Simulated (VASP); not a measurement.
# Al3Ag (Pm-3m) in VASP: single point with PBEsol

Aim: the single point of Al3Ag with PBEsol.

Program: VASP 6.6.1. These are calculated values, not measurements. Logs are shortened: lines on timing, memory, paths and dates and some standing lists are left out, and cuts for length are marked.

## Step 1: The cell of the first run

Symmetry: Pm-3m, No. 221, cubic system. The conventional cell has a = 4.082 Å, b = 4.082 Å, c = 4.082 Å, α = 90.00°, β = 90.00°, γ = 90.00°. Within 3.8 Å of Al (site symmetry 4/mmm) lie 8 Al at 2.89 Å and 4 Ag at 2.89 Å. Within 3.8 Å of Ag (site symmetry m-3m) lie 12 Al at 2.89 Å.

## Step 2: Single point, PBEsol

The input, INCAR:

```
SYSTEM = Al3Ag
PREC = Accurate
ENCUT = 500
EDIFF = 1E-6
ISMEAR = 0
SIGMA = 0.05
LREAL = .FALSE.
LASPH = .TRUE.
NELM = 120
ALGO = Normal
ISIF = 2
LWAVE = .FALSE.
LCHARG = .FALSE.
GGA = PS
NBANDS = 18
GGA_COMPAT = .FALSE.
```

The input, KPOINTS:

```
Automatic mesh
0
G
  6 6 6
  0 0 0
```

The input, POSCAR:

```
Al3Ag
1.0
    4.0815130000      0.0000000000      0.0000000000
    0.0000000000      4.0815130000      0.0000000000
    0.0000000000      0.0000000000      4.0815130000
Al Ag
3 1
Direct
    0.0000000000      0.5000000000      0.5000000000
    0.5000000000      0.0000000000      0.5000000000
    0.5000000000      0.5000000000      0.0000000000
    0.0000000000      0.0000000000      0.0000000000
```

Potentials or basis: VASP PAW PBE potentials, release 64 (Al, Ag).

Launch:

```
> cat potpaw_PBE.64/Al/POTCAR potpaw_PBE.64/Ag/POTCAR > POTCAR
> mpirun -np 1 vasp_std > vasp.out
```

OUTCAR:

```text
SYSTEM = Al3Ag
   PREC = Accurate
   ENCUT = 500
   EDIFF = 1E-6
   ISMEAR = 0
   LREAL = .FALSE.
   LASPH = .TRUE.
   NELM = 120
   ISIF = 2
   GGA = PS

 ion  position               nearest neighbor table
   1  0.000  0.500  0.500-   2 2.89   3 2.89   4 2.89   3 2.89   4 2.89   2 2.89   4 2.89   4 2.89
                             2 2.89   3 2.89   3 2.89   2 2.89
   2  0.500  0.000  0.500-   1 2.89   3 2.89   4 2.89   3 2.89   4 2.89   1 2.89   3 2.89   3 2.89
                             1 2.89   4 2.89   4 2.89   1 2.89
   3  0.500  0.500  0.000-   1 2.89   2 2.89   4 2.89   1 2.89   2 2.89   2 2.89   4 2.89   2 2.89
                             1 2.89   4 2.89   1 2.89   4 2.89
   4  0.000  0.000  0.000-   1 2.89   2 2.89   3 2.89   1 2.89   2 2.89   1 2.89   3 2.89   1 2.89
                             2 2.89   3 2.89   2 2.89   3 2.89

  LATTYP: Found a simple cubic cell.
 ALAT       =     4.0815130000

  Lattice vectors:

 A1 = (   4.0815130000,   0.0000000000,   0.0000000000)
 A2 = (   0.0000000000,   4.0815130000,   0.0000000000)
 A3 = (   0.0000000000,   0.0000000000,   4.0815130000)

Analysis of symmetry for initial positions (statically):
=====================================================================
 Subroutine PRICEL returns:
 Original cell was already a primitive cell.

 Routine SETGRP: Setting up the symmetry group for a
 simple cubic supercell.

 Subroutine GETGRP returns: Found 48 space group operations
 (whereof 48 operations were pure point group operations)
 out of a pool of 48 trial point group operations.

The static configuration has the point symmetry O_h .

Analysis of symmetry for dynamics (positions and initial velocities):
=====================================================================
 Subroutine PRICEL returns:
 Original cell was already a primitive cell.

 Routine SETGRP: Setting up the symmetry group for a
 simple cubic supercell.

 Subroutine GETGRP returns: Found 48 space group operations
 (whereof 48 operations were pure point group operations)
 out of a pool of 48 trial point group operations.

The dynamic configuration has the point symmetry O_h .

 Subroutine INISYM returns: Found 48 space group operations
 (whereof 48 operations are pure point group operations),
 and found     1 'primitive' translations

----------------------------------------------------------------------------------------

                                     Primitive cell

  volume of cell :      67.9929

  direct lattice vectors                    reciprocal lattice vectors
     4.081513000  0.000000000  0.000000000     0.245007182  0.000000000  0.000000000
     0.000000000  4.081513000  0.000000000     0.000000000  0.245007182  0.000000000
     0.000000000  0.000000000  4.081513000     0.000000000  0.000000000  0.245007182

  length of vectors
     4.081513000  4.081513000  4.081513000     0.245007182  0.245007182  0.245007182

  position of ions in fractional coordinates (direct lattice)
     0.000000000  0.500000000  0.500000000
     0.500000000  0.000000000  0.500000000
     0.500000000  0.500000000  0.000000000
     0.000000000  0.000000000  0.000000000

  ion indices of the primitive-cell ions
   primitive index   ion index
                 1           1
                 2           2
                 3           3
                 4           4

----------------------------------------------------------------------------------------

 KPOINTS: Automatic mesh

Automatic generation of k-mesh.
 Grid dimensions read from file:
 generate k-points for:    6    6    6

 Generating k-lattice:

  Cartesian coordinates                     Fractional coordinates (reciprocal lattice)
     0.040834530  0.000000000  0.000000000     0.166666667  0.000000000  0.000000000
     0.000000000  0.040834530  0.000000000     0.000000000  0.166666667  0.000000000
     0.000000000  0.000000000  0.040834530     0.000000000  0.000000000  0.166666667

  Length of vectors
     0.040834530  0.040834530  0.040834530

  Shift w.r.t. Gamma in fractional coordinates (k-lattice)
     0.000000000  0.000000000  0.000000000

 Subroutine IBZKPT returns following result:
 ===========================================

 Found     20 irreducible k-points:

 Following reciprocal coordinates:
            Coordinates               Weight
  0.000000  0.000000  0.000000      1.000000
  0.166667  0.000000  0.000000      6.000000
  0.333333  0.000000  0.000000      6.000000
  0.500000  0.000000  0.000000      3.000000
  0.166667  0.166667  0.000000     12.000000
  0.333333  0.166667  0.000000     24.000000
[... 12 lines left out ...]
  0.500000  0.500000  0.333333      6.000000
  0.500000  0.500000  0.500000      1.000000
   k-points           NKPTS =     20   k-points in BZ     NKDIM =     20   number of bands    NBANDS=     18
   number of dos      NEDOS =    301   number of ions     NIONS =      4
   total plane-waves  NPLWV =  27000
   dimension x,y,z NGX =    30 NGY =   30 NGZ =   30
   dimension x,y,z NGXF=    60 NGYF=   60 NGZF=   60
   ions per type =               3   1
   NGX,Y,Z   is equivalent  to a cutoff of  12.22, 12.22, 12.22 a.u.
   NGXF,Y,Z  is equivalent  to a cutoff of  24.44, 24.44, 24.44 a.u.
 SYSTEM =  Al3Ag
   PREC   = accura    normal or accurate (medium, high low for compatibility)
   ISTART =      0    job   : 0-new  1-cont  2-samecut
   ICHARG =      2    charge: 1-file 2-atom 10-const
   ISPIN  =      1    spin polarized calculation?
   LNONCOLLINEAR =      F non collinear calculations
   LSORBIT =      F    spin-orbit coupling
   LASPH  =      T    aspherical Exc in radial PAW
   ENCUT  =  500.0 eV  36.75 Ry    6.06 a.u.   7.44  7.44  7.44*2*pi/ulx,y,z
   NELM   =    120;   NELMIN=  2; NELMDL= -5     # of ELM steps
   EDIFF  = 0.1E-05   stopping-criterion for ELM
   LREAL  =      F    real-space projection
   EDIFFG = 0.1E-04   stopping-criterion for IOM
   NSW    =      0    number of steps for IOM
   IBRION =     -1    ionic relax: 0-MD 1-quasi-New 2-CG
   NFREE  =      0    steps in history (QN), initial steepest desc. (CG)
   ISIF   =      2    stress and relaxation
   ISYM   =      2    0-nonsym 1-usesym 2-fastsym
   POTIM  = 0.5000    time-step for ionic-motion
   TEBEG  =    0.0;   TEEND  =   0.0 temperature during run
   PSTRESS=    0.0 pullay stress
   NELECT =      20.0000    total number of electrons
   NUPDOWN=      -1.0000    fix difference up-down
   EMIN   =  10.00;   EMAX   =-10.00  energy-range for DOS
   EFERMI =   0.00;   METHOD = LEGACY
   ISMEAR =     0;   SIGMA  =   0.05  broadening in eV -4-tet -1-fermi 0-gaus
   EFERMI_NEDOS =   21; number of points for ismear=-14 and -15
   IALGO  =     38    algorithm
   IMIX   =      4    mixing-type and parameters
     AMIX     =   0.40;   BMIX     =  1.00
     AMIX_MAG =   1.60;   BMIX_MAG =  1.00
  volume/ion in A,a.u.               =      17.00       114.71
  Fermi-wavevector in a.u.,A,eV,Ry     =   1.088755  2.057449 16.128186  1.185388
  Thomas-Fermi vector in A             =   2.224944
   LORBIT       =      0    0 simple, 1 ext, 2 COOP (PROOUT), +10 PAW based schemes
   GGA     = PS    functional components
   LHFCALC =     F    Hartree Fock is set to
   AEXX    =    0.0000 exact exchange contribution
   IVDW    =     0    specifies the selected vdW correction
   LEPSILON=     F    determine dielectric tensor
   LRPA    =     F    only Hartree local field effects (RPA)
 non-spin polarized calculation
 Gauss-broadening in eV      SIGMA  =   0.05
  energy-cutoff  :      500.00
  volume of cell :       67.99
 maximum number of plane-waves:      1755
 NGX is ok and might be reduce to    30
   NGX = 15   NGY = 15   NGZ = 15

 number of electron      19.9999999 magnetization

 Free energy of the ion-electron system (eV)
  ---------------------------------------------------
  ext. energy  EPLUGINS =         0.00000000
  ---------------------------------------------------
  free energy    TOTEN  =       -15.42191103 eV

  energy without entropy =      -15.41850274  energy(sigma->0) =      -15.42020689

 E-fermi :   8.2282     XC(G=0): -10.7232

 val. band max:        8.2028763694   @ k =   0.3333   0.1667   0.0000
 cond. band min:       8.2560200239   @ k =   0.1667   0.0000   0.0000
 fundamental gap:      0.0531436545
 Fermi energy:         8.2281861074

 k-point     1 :       0.0000    0.0000    0.0000
  band No.  band energies     occupation
      1      -2.4547      2.00000
      2       2.0087      2.00000
      3       2.0087      2.00000
      4       2.7075      2.00000
      5       2.7075      2.00000
      6       2.7075      2.00000
[... 10 lines left out ...]
     17      15.1299      0.00000
     18      15.1301      0.00000

 k-point     2 :       0.1667    0.0000    0.0000
  band No.  band energies     occupation
      1      -2.2019      2.00000
      2       1.9357      2.00000
      3       2.0531      2.00000
      4       2.6031      2.00000
      5       2.6031      2.00000
      6       2.7161      2.00000
[... 10 lines left out ...]
     17      14.5359      0.00000
     18      14.5359      0.00000

 k-point     3 :       0.3333    0.0000    0.0000
  band No.  band energies     occupation
      1      -1.4578      2.00000
      2       1.1735      2.00000
      3       2.1446      2.00000
      4       2.4247      2.00000
      5       2.4247      2.00000
      6       2.7334      2.00000
[... 10 lines left out ...]
     17      15.2917      0.00000
     18      15.3191      0.00000

 k-point     4 :       0.5000    0.0000    0.0000
  band No.  band energies     occupation
      1      -0.4164      2.00000
      2      -0.0965      2.00000
      3       2.1920      2.00000
      4       2.3465      2.00000
      5       2.3465      2.00000
      6       2.7422      2.00000
[... 291 lines left out ...]
      4       2.5458      2.00000
      5       2.6302      2.00000
      6       3.2040      2.00000
[... 10 lines left out ...]
     17      17.5944      0.00000
     18      17.6442      0.00000

 k-point    19 :       0.5000    0.5000    0.3333
  band No.  band energies     occupation
      1       1.1653      2.00000
      2       1.5434      2.00000
      3       1.5434      2.00000
      4       2.6274      2.00000
      5       2.9827      2.00000
      6       3.7167      2.00000
[... 10 lines left out ...]
     17      18.1303      0.00000
     18      19.0760      0.00000

 k-point    20 :       0.5000    0.5000    0.5000
  band No.  band energies     occupation
      1       1.4715      2.00000
      2       1.4715      2.00000
      3       1.4715      2.00000
      4       2.9855      2.00000
      5       2.9855      2.00000
      6       3.5392      2.00000
[... 10 lines left out ...]
     17      19.0763      0.00000
     18      19.0800      0.00000

------------------------ aborting loop because EDIFF is reached ----------------------------------------

  FORCE on cell =-STRESS in cart. coord.  units (eV):
  Direction    XX          YY          ZZ          XY          YZ          ZX
  --------------------------------------------------------------------------------------
  -------------------------------------------------------------------------------------
  Total       -1.3295638     -1.3295638     -1.3295638      0.0000000     -0.0000000      0.0000000
  in kB      -31.3296976    -31.3296976    -31.3296976      0.0000000     -0.0000000      0.0000000
  external PRESSURE =     -31.3296976 kB  Pullay stress =       0.0000000 kB

 VOLUME and BASIS-vectors are now :
 -----------------------------------------------------------------------------
  energy-cutoff  :      500.00
  volume of cell :       67.99
      direct lattice vectors                 reciprocal lattice vectors
     4.081513000  0.000000000  0.000000000     0.245007182  0.000000000  0.000000000
     0.000000000  4.081513000  0.000000000     0.000000000  0.245007182  0.000000000
     0.000000000  0.000000000  4.081513000     0.000000000  0.000000000  0.245007182

 POSITION                                       TOTAL-FORCE (eV/Angst)
 -----------------------------------------------------------------------------------
      0.00000      2.04076      2.04076         0.000000      0.000000      0.000000
      2.04076      0.00000      2.04076         0.000000      0.000000      0.000000
      2.04076      2.04076      0.00000         0.000000      0.000000      0.000000
      0.00000      0.00000      0.00000         0.000000      0.000000      0.000000
 -----------------------------------------------------------------------------------
    total drift:                               -0.000000     -0.000000      0.000000

  FREE ENERGIE OF THE ION-ELECTRON SYSTEM (eV)
  ---------------------------------------------------
  free  energy   TOTEN  =       -15.4219110302 eV

  energy  without entropy=      -15.4185027402  energy(sigma->0) =      -15.42020689
```

Run time: 21 s. Hardware: 1 thread of AMD EPYC 7R43 (Zen 3), shared host; peak memory 0.14 GiB.

What came out:

| Item | Value |
| --- | --- |
| Free energy | -15.4219 eV |
| Pressure | -3.1 GPa |
| Band gap on the k mesh | zero (band 10 reaches 10.37 eV, above the bottom of band 11 at 5.87 eV) |

Levels at points of the mesh, in eV from the Fermi level:
```tsv
k point	band 8	band 9	band 10	band 11	band 12	band 13
(0.00, 0.00, 0.00)	-2.40	-2.40	-0.30	0.24	0.24	5.19
(0.50, 0.00, 0.00)	0.17	0.17	0.30	0.30	0.70	0.74
(0.50, 0.50, 0.00)	-4.38	-4.16	1.01	2.92	2.92	3.01
(0.50, 0.50, 0.50)	-3.80	-3.80	-2.35	-2.35	-2.35	-2.08
```

Caveat: the PAW data sets were made with another functional, which shifts forces and pressure a little.
